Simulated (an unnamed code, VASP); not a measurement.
# Ta3P (P4_2/n): VASP beside the unnamed code, part 2 of 2

Wanted: the spread between two codes on one cell, functional and k mesh. Of the first pair: The structure shown is the start of the unnamed-code relaxation below; VASP solves that cell, so the two are compared at the walk's first step.

VASP 6.6.1 and the unnamed code.

So far. Step 3 (VASP: single point, PBEsol, start cell, pair 1): The run ends at a pressure of -3.94 GPa, with forces up to 0.060 eV/Å.

### Step 5. The unnamed code: relaxation, PBEsol

This run makes the geometry at which the two programs are then compared. The cell compared in this pair holds 511.01 Å³, against 520.04 Å³ for the pair before.

The structure compared here is the end of the unnamed-code relaxation.

This is the run of step 2 again, met here at its other cell.

### Step 6. VASP: single point, PBEsol, relaxed cell, pair 2

The same cell, functional, mesh and smearing now go to VASP, with its own data sets.

Contents of INCAR:

```
SYSTEM = Ta3P
PREC = Accurate
ENCUT = 500
EDIFF = 1E-06
NELM = 120
ISMEAR = -1
SIGMA = 0.05
LREAL = Auto
ALGO = Normal
GGA = PS
NBANDS = 176
LASPH = .TRUE.
LORBIT = 11
LWAVE = .FALSE.
LCHARG = .FALSE.
ISIF = 2
GGA_COMPAT = .FALSE.
KPAR = 4
```

Contents of POSCAR:

```
Ta3P
1.0
   10.1076873489      0.0000000000      0.0000000000
    0.0000000000     10.1076873489      0.0000000000
    0.0000000000      0.0000000000      5.0017883560
Ta P
24 8
Direct
    0.9093852371      0.4055703278      0.4923565928
    0.0944296722      0.4093852371      0.9923565928
    0.9055703278      0.5906147629      0.9923565928
    0.0906147629      0.5944296722      0.4923565928
    0.5906147629      0.0944296722      0.0076434072
    0.4055703278      0.0906147629      0.5076434072
    0.5944296722      0.9093852371      0.5076434072
    0.4093852371      0.9055703278      0.0076434072
    0.8541913616      0.0040695391      0.2554175092
    0.4959304609      0.3541913616      0.7554175092
    0.5040695391      0.6458086384      0.7554175092
    0.1458086384      0.9959304609      0.2554175092
    0.6458086384      0.4959304609      0.2445824908
    0.0040695391      0.1458086384      0.7445824908
    0.9959304609      0.8541913616      0.7445824908
    0.3541913616      0.5040695391      0.2445824908
    0.8027146165      0.2948463166      0.9969723487
    0.2051536834      0.3027146165      0.4969723487
    0.7948463166      0.6972853835      0.4969723487
    0.1972853835      0.7051536834      0.9969723487
    0.6972853835      0.2051536834      0.5030276513
    0.2948463166      0.1972853835      0.0030276513
    0.7051536834      0.8027146165      0.0030276513
    0.3027146165      0.7948463166      0.5030276513
    0.7926401905      0.0086090495      0.7568823268
    0.4913909505      0.2926401905      0.2568823268
    0.5086090495      0.7073598095      0.2568823268
    0.2073598095      0.9913909505      0.7568823268
    0.7073598095      0.4913909505      0.7431176732
    0.0086090495      0.2073598095      0.2431176732
    0.9913909505      0.7926401905      0.2431176732
    0.2926401905      0.5086090495      0.7431176732
```

Contents of KPOINTS:

```
Automatic mesh
0
Gamma
4 4 8
0 0 0
```

PAW data sets: Ta_pv and P (PBE family, release 64).

On the command line:

```
> mpirun -np 4 vasp_std
```

The program printed:

```text
[banner, memory and clock lines left out]
running    4 mpi-ranks, on    1 nodes
[...]
[... a notice as in an earlier step ...]

 LDA part: xc-table for (Slater+PW92), standard interpolation
 POSCAR, INCAR and KPOINTS ok, starting setup
[...]
entering main loop
       N       E                     dE             d eps       ncg     rms          rms(c)
DAV:   1     0.319843001300E+04    0.31984E+04   -0.15977E+05 10680   0.174E+03
DAV:   2    -0.139358492606E+03   -0.33378E+04   -0.32457E+04 11032   0.525E+02
DAV:   3    -0.373976855425E+03   -0.23462E+03   -0.22388E+03 13384   0.115E+02
DAV:   4    -0.383973108822E+03   -0.99963E+01   -0.96605E+01 12520   0.195E+01
[...]
DAV:  14    -0.368474398060E+03    0.11128E-04   -0.99603E-05 12360   0.336E-02    0.211E-02
DAV:  15    -0.368474395813E+03    0.22468E-05   -0.13719E-05 12256   0.135E-02    0.680E-03
DAV:  16    -0.368474395807E+03    0.58972E-08   -0.16906E-06  6960   0.396E-03
   1 F= -.36847440E+03 E0= -.36839636E+03  d E =-.156078E+00
```

Parts of OUTCAR (step 6):

```text
  Total        0.7830490      0.7830490      0.6682981     -0.0000001     -0.0000000      0.0000000
  in kB        2.4551081      2.4551081      2.0953273     -0.0000004     -0.0000000      0.0000000
  external PRESSURE =       2.3351811 kB  Pullay stress =       0.0000000 kB

 POSITION                                       TOTAL-FORCE (eV/Angst)
 -----------------------------------------------------------------------------------
      9.19178      4.09938      2.46266        -0.001655     -0.002296     -0.000480
      0.95447      4.13794      4.96356         0.002296     -0.001655     -0.000480
      9.15322      5.96975      4.96356        -0.002296      0.001655     -0.000480
      0.91591      6.00831      2.46266         0.001655      0.002296     -0.000480
      5.96975      0.95447      0.03823         0.001655      0.002296      0.000480
      4.09938      0.91591      2.53912        -0.002296      0.001655      0.000480
      6.00831      9.19178      2.53912         0.002296     -0.001655      0.000480
      4.13794      9.15322      0.03823        -0.001655     -0.002296      0.000480
      8.63390      0.04113      1.27754        -0.009230      0.001258      0.000264
      5.01271      3.58006      3.77844        -0.001258     -0.009230      0.000264
      5.09498      6.52763      3.77844         0.001258      0.009230      0.000264
      1.47379     10.06655      1.27754         0.009230     -0.001258      0.000264
      6.52763      5.01271      1.22335         0.009230     -0.001258     -0.000264
      0.04113      1.47379      3.72424         0.001258      0.009230     -0.000264
[...]
-----------------------------------------------------------------------------------
    total drift:                               -0.000000     -0.000000      0.000000

  FREE ENERGIE OF THE ION-ELECTRON SYSTEM (eV)
  ---------------------------------------------------
  free  energy   TOTEN  =      -368.4743958068 eV

  energy  without entropy=     -368.3183176672  energy(sigma->0) =     -368.39635674

[... 2 further parts left out ...]
[key lines of the parts left out:]
E-fermi :   7.3821
```

The run ends at a pressure of 0.23 GPa, with forces up to 0.0093 eV/Å.

### Step 7. Side by side

What differs besides the data sets and the points named for the pairs above, as far as they apply: the data sets hold 352 valence electrons in the unnamed code (on its PAW soft_1 files) and 304 in VASP; the cutoff is 420 eV in the unnamed code and 500 eV in VASP (PREC = Accurate, projectors in real space); the unnamed code's pressure holds a Pulay correction, VASP's none. Total energies have different zeros and are not compared.

Compared:

| quantity | unnamed code | VASP | difference |
| --- | --- | --- | --- |
| pressure (GPa) | 0.00 | 0.23 | -0.23 |

The largest component of a force difference here is 8 meV/Å.

### Step 8. Summary of results

| Quantity | Value |
| --- | --- |
| r.m.s. force difference (single point, PBEsol, start cell, pair 1) | 2.6 meV/Å |
| difference in pressure (single point, PBEsol, relaxed cell, pair 2) | -0.23 GPa |

In words: The difference in pressure is -0.23 GPa (single point, PBEsol, relaxed cell, pair 2), within the 1 GPa picked in this series as the mark of a large difference. The data sets hold unlike numbers of valence electrons (352 in the unnamed code and 304 in VASP), so part of the differences may come from the potentials. Such differences can come from data sets, numerical settings and the points named under the comparisons, not from the functional's error against experiment.

[Lines on the potential files, build, host, timing and source positions are cut from VASP's logs without a mark.]

[Logs are printed without paths, hosts, clocks, repeated set-up lines and the standing remarks that a program may print on its own settings, such as how far it seeks lower states.]

[Hosts, paths, dates, database ids (printed as entryN), source tags and the programs' standing remarks are cut or masked in the printed files.]

[VASP runs that did not converge can be left out without a line of their own.]
